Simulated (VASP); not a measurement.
# CsSrF3 (P4/mmm) in VASP: further runs

One crystal, CsSrF3, is run at these levels: PBEsol; tasks: single point.

Program: VASP 6.6.1. These are calculated values, not measurements. Logs are shortened: lines on timing, memory, paths and dates and some standing lists are left out, and cuts for length are marked.

### Step 1. The cell of the first run

Symmetry: P4/mmm, No. 123, tetragonal system. Conventional cell: a = 4.859 Å, b = 4.859 Å, c = 4.763 Å, α = 90.00°, β = 90.00°, γ = 90.00°. Cs (site symmetry 4/mmm) is surrounded by 12 F at 3.40 to 3.44 Å. Sr (site symmetry 4/mmm) has 6 F at 2.38 to 2.43 Å as nearest neighbours. F (site symmetry mmm) has 2 Sr at 2.43 Å as nearest neighbours. F (site symmetry 4/mmm) has 2 Sr at 2.38 Å as nearest neighbours.

The cell comes from a database or a generator and needn't be the stable form of this composition.

### Step 2. Single point, PBEsol (strain +0.0200 x Voigt [1, 1, 0, 0, 0, 0], atoms carried along)

The input, INCAR:

```
ALGO = Fast
EDIFF = 1E-6
ENCUT = 520
GGA = PS
ISIF = 2
ISMEAR = 0
LASPH = T
LCHARG = F
LREAL = F
LWAVE = F
NBANDS = 28
NELM = 60
PREC = Accurate
SIGMA = 0.05
```

The input, KPOINTS:

```
k-points
0
Gamma
  6 6 6
```

The input, POSCAR:

```
CsSrF3
1.0
    4.8585119502      0.0000000000      0.0000000000
    0.0000000000      4.8585119502      0.0000000000
    0.0000000000      0.0000000000      4.7632470100
Cs Sr F
1 1 3
Direct
    0.0000000000      0.0000000000      0.0000000000
    0.5000000000      0.5000000000      0.5000000000
    0.0000000000      0.5000000000      0.5000000000
    0.5000000000      0.0000000000      0.5000000000
    0.5000000000      0.5000000000      0.0000000000
```

Potentials or basis: VASP PAW PBE potentials, release 64 (Cs_sv, Sr_sv, F).

Run with:

```bash
$ cat potpaw_PBE.64/Cs_sv/POTCAR potpaw_PBE.64/Sr_sv/POTCAR potpaw_PBE.64/F/POTCAR > POTCAR
$ mpirun -np 1 vasp_std > vasp.out
```

OUTCAR:

```text
EDIFF = 1E-6
   ENCUT = 520
   GGA = PS
   ISIF = 2
   ISMEAR = 0
   LASPH = T
   LREAL = F
   NELM = 60
   PREC = Accurate

 ion  position               nearest neighbor table
   1  0.000  0.000  0.000-
   2  0.500  0.500  0.500-   5 2.38   5 2.38   3 2.43   4 2.43   4 2.43   3 2.43
   3  0.000  0.500  0.500-   2 2.43   2 2.43
   4  0.500  0.000  0.500-   2 2.43   2 2.43
   5  0.500  0.500  0.000-   2 2.38   2 2.38

  LATTYP: Found a simple tetragonal cell.
 ALAT       =     4.8585119502
 C/A-ratio  =     0.9803921569

  Lattice vectors:

 A1 = (   4.8585119502,   0.0000000000,   0.0000000000)
 A2 = (   0.0000000000,   4.8585119502,   0.0000000000)
 A3 = (   0.0000000000,   0.0000000000,   4.7632470100)

Analysis of symmetry for initial positions (statically):
=====================================================================
 Subroutine PRICEL returns:
 Original cell was already a primitive cell.

 Routine SETGRP: Setting up the symmetry group for a
 simple tetragonal supercell.

 Subroutine GETGRP returns: Found 16 space group operations
 (whereof 16 operations were pure point group operations)
 out of a pool of 16 trial point group operations.

The static configuration has the point symmetry D_4h.

Analysis of symmetry for dynamics (positions and initial velocities):
=====================================================================
 Subroutine PRICEL returns:
 Original cell was already a primitive cell.

 Routine SETGRP: Setting up the symmetry group for a
 simple tetragonal supercell.

 Subroutine GETGRP returns: Found 16 space group operations
 (whereof 16 operations were pure point group operations)
 out of a pool of 16 trial point group operations.

The dynamic configuration has the point symmetry D_4h.

 Subroutine INISYM returns: Found 16 space group operations
 (whereof 16 operations are pure point group operations),
 and found     1 'primitive' translations

----------------------------------------------------------------------------------------

                                     Primitive cell

  volume of cell :     112.4371

  direct lattice vectors                    reciprocal lattice vectors
     4.858511950  0.000000000  0.000000000     0.205824337  0.000000000  0.000000000
     0.000000000  4.858511950  0.000000000     0.000000000  0.205824337  0.000000000
     0.000000000  0.000000000  4.763247010     0.000000000  0.000000000  0.209940824
[... 86 lines left out ...]
   LSORBIT =      F    spin-orbit coupling
   LASPH  =      T    aspherical Exc in radial PAW
   ENCUT  =  520.0 eV  38.22 Ry    6.18 a.u.   9.03  9.03  8.86*2*pi/ulx,y,z
   NELM   =     60;   NELMIN=  2; NELMDL= -5     # of ELM steps
   EDIFF  = 0.1E-05   stopping-criterion for ELM
   LREAL  =      F    real-space projection
   EDIFFG = 0.1E-04   stopping-criterion for IOM
   NSW    =      0    number of steps for IOM
   IBRION =     -1    ionic relax: 0-MD 1-quasi-New 2-CG
   NFREE  =      0    steps in history (QN), initial steepest desc. (CG)
   ISIF   =      2    stress and relaxation
   ISYM   =      2    0-nonsym 1-usesym 2-fastsym
   POTIM  = 0.5000    time-step for ionic-motion
   TEBEG  =    0.0;   TEEND  =   0.0 temperature during run
   PSTRESS=    0.0 pullay stress
   NELECT =      40.0000    total number of electrons
   NUPDOWN=      -1.0000    fix difference up-down
   EMIN   =  10.00;   EMAX   =-10.00  energy-range for DOS
   EFERMI =   0.00;   METHOD = LEGACY
   ISMEAR =     0;   SIGMA  =   0.05  broadening in eV -4-tet -1-fermi 0-gaus
   EFERMI_NEDOS =   21; number of points for ismear=-14 and -15
   IALGO  =     68    algorithm
   IMIX   =      4    mixing-type and parameters
     AMIX     =   0.40;   BMIX     =  1.00
     AMIX_MAG =   1.60;   BMIX_MAG =  1.00
  volume/ion in A,a.u.               =      22.49       151.75
  Fermi-wavevector in a.u.,A,eV,Ry     =   1.160001  2.192084 18.308024  1.345602
  Thomas-Fermi vector in A             =   2.296588
   LORBIT       =      0    0 simple, 1 ext, 2 COOP (PROOUT), +10 PAW based schemes
   GGA     = PS    functional components
   LHFCALC =     F    Hartree Fock is set to
   AEXX    =    0.0000 exact exchange contribution
   IVDW    =     0    specifies the selected vdW correction
   LEPSILON=     F    determine dielectric tensor
   LRPA    =     F    only Hartree local field effects (RPA)
 non-spin polarized calculation
 RMM-DIIS sequential band-by-band and
 Gauss-broadening in eV      SIGMA  =   0.05
  energy-cutoff  :      520.00
  volume of cell :      112.44
 maximum number of plane-waves:      3056
   NGX = 19   NGY = 19   NGZ = 17

 number of electron      39.9999968 magnetization

 Free energy of the ion-electron system (eV)
  ---------------------------------------------------
  ext. energy  EPLUGINS =         0.00000000
  ---------------------------------------------------
  free energy    TOTEN  =       -25.66805190 eV

  energy without entropy =      -25.66805190  energy(sigma->0) =      -25.66805190

 E-fermi :  -2.1308     XC(G=0):  -8.5582

 val. band max:       -2.4083658385   @ k =   0.5000   0.5000   0.5000
 cond. band min:       3.6223392493   @ k =   0.0000   0.0000   0.0000
 fundamental gap:      6.0307050878
 Fermi energy:        -2.1308228229

 k-point     1 :       0.0000    0.0000    0.0000
  band No.  band energies     occupation
      1     -32.4204      2.00000
      2     -21.2748      2.00000
      3     -21.1874      2.00000
      4     -21.1451      2.00000
      5     -20.3875      2.00000
      6     -14.6918      2.00000
[... 733 lines left out ...]
     27       8.0841      0.00000
     28       9.1997      0.00000

 [... further k-points ...]
[... 5 lines left out ...]
  --------------------------------------------------------------------------------------
  -------------------------------------------------------------------------------------
  Total       -1.6970113     -1.6970113     -0.7723216      0.0000000     -0.0000000      0.0000000
  in kB      -24.1816348    -24.1816348    -11.0052295      0.0000000     -0.0000000      0.0000000
  external PRESSURE =     -19.7894997 kB  Pullay stress =       0.0000000 kB

 VOLUME and BASIS-vectors are now :
 -----------------------------------------------------------------------------
  energy-cutoff  :      520.00
  volume of cell :      112.44
      direct lattice vectors                 reciprocal lattice vectors
     4.858511950  0.000000000  0.000000000     0.205824337  0.000000000  0.000000000
     0.000000000  4.858511950  0.000000000     0.000000000  0.205824337  0.000000000
     0.000000000  0.000000000  4.763247010     0.000000000  0.000000000  0.209940824

 POSITION                                       TOTAL-FORCE (eV/Angst)
 -----------------------------------------------------------------------------------
      0.00000      0.00000      0.00000         0.000000      0.000000      0.000000
      2.42926      2.42926      2.38162         0.000000      0.000000      0.000000
      0.00000      2.42926      2.38162         0.000000      0.000000      0.000000
      2.42926      0.00000      2.38162         0.000000      0.000000      0.000000
      2.42926      2.42926      0.00000         0.000000      0.000000      0.000000
 -----------------------------------------------------------------------------------
    total drift:                                0.000000      0.000000      0.000000

  FREE ENERGIE OF THE ION-ELECTRON SYSTEM (eV)
  ---------------------------------------------------
  free  energy   TOTEN  =       -25.6680519018 eV

  energy  without entropy=      -25.6680519018  energy(sigma->0) =      -25.66805190
```

OSZICAR:

```text
N       E                     dE             d eps       ncg     rms          rms(c)
DAV:   1     0.274017447574E+03    0.27402E+03   -0.21031E+04  2240   0.132E+03
DAV:   2    -0.927289462508E+01   -0.28329E+03   -0.27426E+03  2760   0.294E+02
DAV:   3    -0.278022712100E+02   -0.18529E+02   -0.18463E+02  2892   0.769E+01
[... 11 lines left out ...]
RMM:  15    -0.256680418915E+02   -0.13312E-04   -0.12182E-04  3227   0.293E-02    0.837E-03
RMM:  16    -0.256680477031E+02   -0.58116E-05   -0.54542E-05  3271   0.272E-02    0.118E-02
RMM:  17    -0.256680496994E+02   -0.19963E-05   -0.31479E-05  2981   0.185E-02    0.452E-03
RMM:  18    -0.256680511945E+02   -0.14951E-05   -0.14144E-05  2492   0.982E-03    0.371E-03
RMM:  19    -0.256680519018E+02   -0.70733E-06   -0.63848E-06  2271   0.741E-03
   1 F= -.25668052E+02 E0= -.25668052E+02  d E =-.158165E-16
```

It took 59 s on 1 thread of Intel Xeon 6975P-C (Granite Rapids), shared host; peak memory 0.28 GiB.

What came out:

```
Free energy            : -25.6681 eV
Pressure               : -2.0 GPa
Band gap on the k mesh : 6.03 eV, indirect (least direct gap 6.06 eV)
```

Stress tensor (GPa, compression positive):
```
-2.42  0.00  0.00
 0.00 -2.42  0.00
 0.00  0.00 -1.10
```

Levels at points of the mesh, in eV from the valence-band top:
| k point | band 18 | band 19 | band 20 | band 21 | band 22 | band 23 |
| --- | --- | --- | --- | --- | --- | --- |
| (0.00, 0.00, 0.00) | -0.04 | -0.04 | -0.03 | 6.03 | 7.58 | 7.62 |
| (0.50, 0.00, 0.00) | -0.34 | -0.07 | -0.06 | 7.66 | 8.35 | 8.87 |
| (0.50, 0.50, 0.00) | -0.30 | -0.09 | -0.01 | 7.99 | 8.35 | 8.87 |
| (0.00, 0.00, 0.50) | -0.38 | -0.07 | -0.07 | 7.71 | 8.46 | 8.90 |
| (0.50, 0.00, 0.50) | -0.21 | -0.11 | -0.02 | 7.96 | 8.42 | 8.77 |
| (0.50, 0.50, 0.50) | -0.01 | -0.01 | 0.00 | 8.29 | 8.31 | 8.31 |

Caveat: the PAW data sets were made with another functional, which shifts forces and pressure a little; spin-orbit coupling is left out, which moves the levels of the heavy elements. A k mesh can miss the band edges.

### Step 3. Single point, PBEsol (strain -0.0200 x Voigt [1, 1, 0, 0, 0, 0], atoms carried along)

The input, INCAR:

```
SYSTEM = CsSrF3
PREC     = Accurate       ! precision mode
ENCUT    = 520            ! plane-wave cutoff, eV
EDIFF    = 1E-7           ! SCF threshold, eV
ISMEAR   = 0              ! smearing method
SIGMA    = 0.05           ! smearing width, eV
LREAL    = .FALSE.        ! projectors in reciprocal space
LASPH    = .TRUE.         ! aspherical terms in the spheres
NELM     = 80             ! most SCF steps
ALGO     = Normal         ! electronic algorithm
ISIF     = 2              ! what is computed and relaxed
LWAVE    = .FALSE.        ! write WAVECAR
LCHARG   = .TRUE.         ! write CHGCAR
GGA      = PS             ! functional
LELF     = .TRUE.         ! ELF
LVHAR    = .TRUE.       
NBANDS   = 28             ! bands
```

The input, KPOINTS:

```
Automatic mesh
0
G
  6 6 6
  0 0 0
```

POSCAR: that of step 2 with these lines changed.

```diff
@@ -2,4 +2,4 @@
 1.0
-    4.8585119502      0.0000000000      0.0000000000
-    0.0000000000      4.8585119502      0.0000000000
+    4.6679820698      0.0000000000      0.0000000000
+    0.0000000000      4.6679820698      0.0000000000
     0.0000000000      0.0000000000      4.7632470100
```

Potentials or basis: VASP PAW PBE potentials, release 64 (Cs_sv, Sr_sv, F).

Run with:

```bash
$ cat potpaw_PBE.64/Cs_sv/POTCAR potpaw_PBE.64/Sr_sv/POTCAR potpaw_PBE.64/F/POTCAR > POTCAR
$ mpirun -np 1 vasp_std > vasp.out
```

OUTCAR:

```text
SYSTEM = CsSrF3
   PREC = Accurate
   ENCUT = 520
   EDIFF = 1E-7
   ISMEAR = 0
   LREAL = .FALSE.
   LASPH = .TRUE.
   NELM = 80
   ISIF = 2
   GGA = PS

 ion  position               nearest neighbor table
   1  0.000  0.000  0.000-   2 4.07   2 4.07   2 4.07   2 4.07   2 4.07   2 4.07   2 4.07   2 4.07

   2  0.500  0.500  0.500-   3 2.33   4 2.33   4 2.33   3 2.33   5 2.38   5 2.38   1 4.07   1 4.07
                             1 4.07   1 4.07   1 4.07   1 4.07   1 4.07   1 4.07
   3  0.000  0.500  0.500-   2 2.33   2 2.33
   4  0.500  0.000  0.500-   2 2.33   2 2.33
   5  0.500  0.500  0.000-   2 2.38   2 2.38

  LATTYP: Found a simple tetragonal cell.
 ALAT       =     4.6679820698
 C/A-ratio  =     1.0204081633

  Lattice vectors:

 A1 = (   4.6679820698,   0.0000000000,   0.0000000000)
 A2 = (   0.0000000000,   4.6679820698,   0.0000000000)
 A3 = (   0.0000000000,   0.0000000000,   4.7632470100)

Analysis of symmetry for initial positions (statically):
=====================================================================
 Subroutine PRICEL returns:
 Original cell was already a primitive cell.

[... 173 lines left out ...]
  free energy    TOTEN  =       -25.68002298 eV

  energy without entropy =      -25.68002298  energy(sigma->0) =      -25.68002298

 E-fermi :  -1.8325     XC(G=0):  -8.9505

 val. band max:       -2.0659619508   @ k =   0.0000   0.0000   0.0000
 cond. band min:       4.2667972905   @ k =   0.0000   0.0000   0.0000
 fundamental gap:      6.3327592413
 Fermi energy:        -1.8324610904

 k-point     1 :       0.0000    0.0000    0.0000
  band No.  band energies     occupation
      1     -31.7254      2.00000
      2     -21.0659      2.00000
      3     -21.0375      2.00000
      4     -20.9536      2.00000
      5     -19.8956      2.00000
      6     -14.0999      2.00000
[... 733 lines left out ...]
     27       8.9768      0.00000
     28       9.8602      0.00000

 [... further k-points ...]
[... 5 lines left out ...]
  --------------------------------------------------------------------------------------
  -------------------------------------------------------------------------------------
  Total        1.2927336      1.2927336      0.1244025      0.0000000      0.0000000      0.0000000
  in kB       19.9552957     19.9552957      1.9203411      0.0000000      0.0000000      0.0000000
  external PRESSURE =      13.9436442 kB  Pullay stress =       0.0000000 kB

 VOLUME and BASIS-vectors are now :
 -----------------------------------------------------------------------------
  energy-cutoff  :      520.00
  volume of cell :      103.79
      direct lattice vectors                 reciprocal lattice vectors
     4.667982070  0.000000000  0.000000000     0.214225330  0.000000000  0.000000000
     0.000000000  4.667982070  0.000000000     0.000000000  0.214225330  0.000000000
     0.000000000  0.000000000  4.763247010     0.000000000  0.000000000  0.209940824

 POSITION                                       TOTAL-FORCE (eV/Angst)
 -----------------------------------------------------------------------------------
      0.00000      0.00000      0.00000         0.000000      0.000000      0.000000
      2.33399      2.33399      2.38162         0.000000      0.000000      0.000000
      0.00000      2.33399      2.38162         0.000000      0.000000      0.000000
      2.33399      0.00000      2.38162         0.000000      0.000000      0.000000
      2.33399      2.33399      0.00000         0.000000      0.000000      0.000000
 -----------------------------------------------------------------------------------
    total drift:                                0.000000      0.000000      0.000000

  FREE ENERGIE OF THE ION-ELECTRON SYSTEM (eV)
  ---------------------------------------------------
  free  energy   TOTEN  =       -25.6800229827 eV

  energy  without entropy=      -25.6800229827  energy(sigma->0) =      -25.68002298
```

It took 41 s on 1 thread of Intel Xeon 6975P-C (Granite Rapids), shared host; peak memory 0.27 GiB.

What came out:

- Free energy: -25.6800 eV
- Pressure: 1.4 GPa
- Band gap on the k mesh: 6.33 eV, direct

Stress tensor (GPa, compression positive):
```
2.00 0.00 0.00
0.00 2.00 0.00
0.00 0.00 0.19
```

Levels at points of the mesh, in eV from the valence-band top:
```csv
k point,band 18,band 19,band 20,band 21,band 22,band 23
"(0.00, 0.00, 0.00)",-0.04,0.00,0.00,6.33,7.62,7.67
"(0.50, 0.00, 0.00)",-0.53,-0.05,-0.01,7.96,8.53,9.45
"(0.50, 0.50, 0.00)",-0.26,-0.13,-0.07,8.18,8.72,8.98
"(0.00, 0.00, 0.50)",-0.44,-0.01,-0.01,7.92,8.42,9.43
"(0.50, 0.00, 0.50)",-0.36,-0.12,-0.02,8.20,8.64,9.05
"(0.50, 0.50, 0.50)",-0.12,-0.10,-0.10,8.47,8.47,8.51
```

Caveat: the PAW data sets were made with another functional, which shifts forces and pressure a little; spin-orbit coupling is left out, which moves the levels of the heavy elements. A k mesh can miss the band edges.

(Part 1 of 2 ends here.)
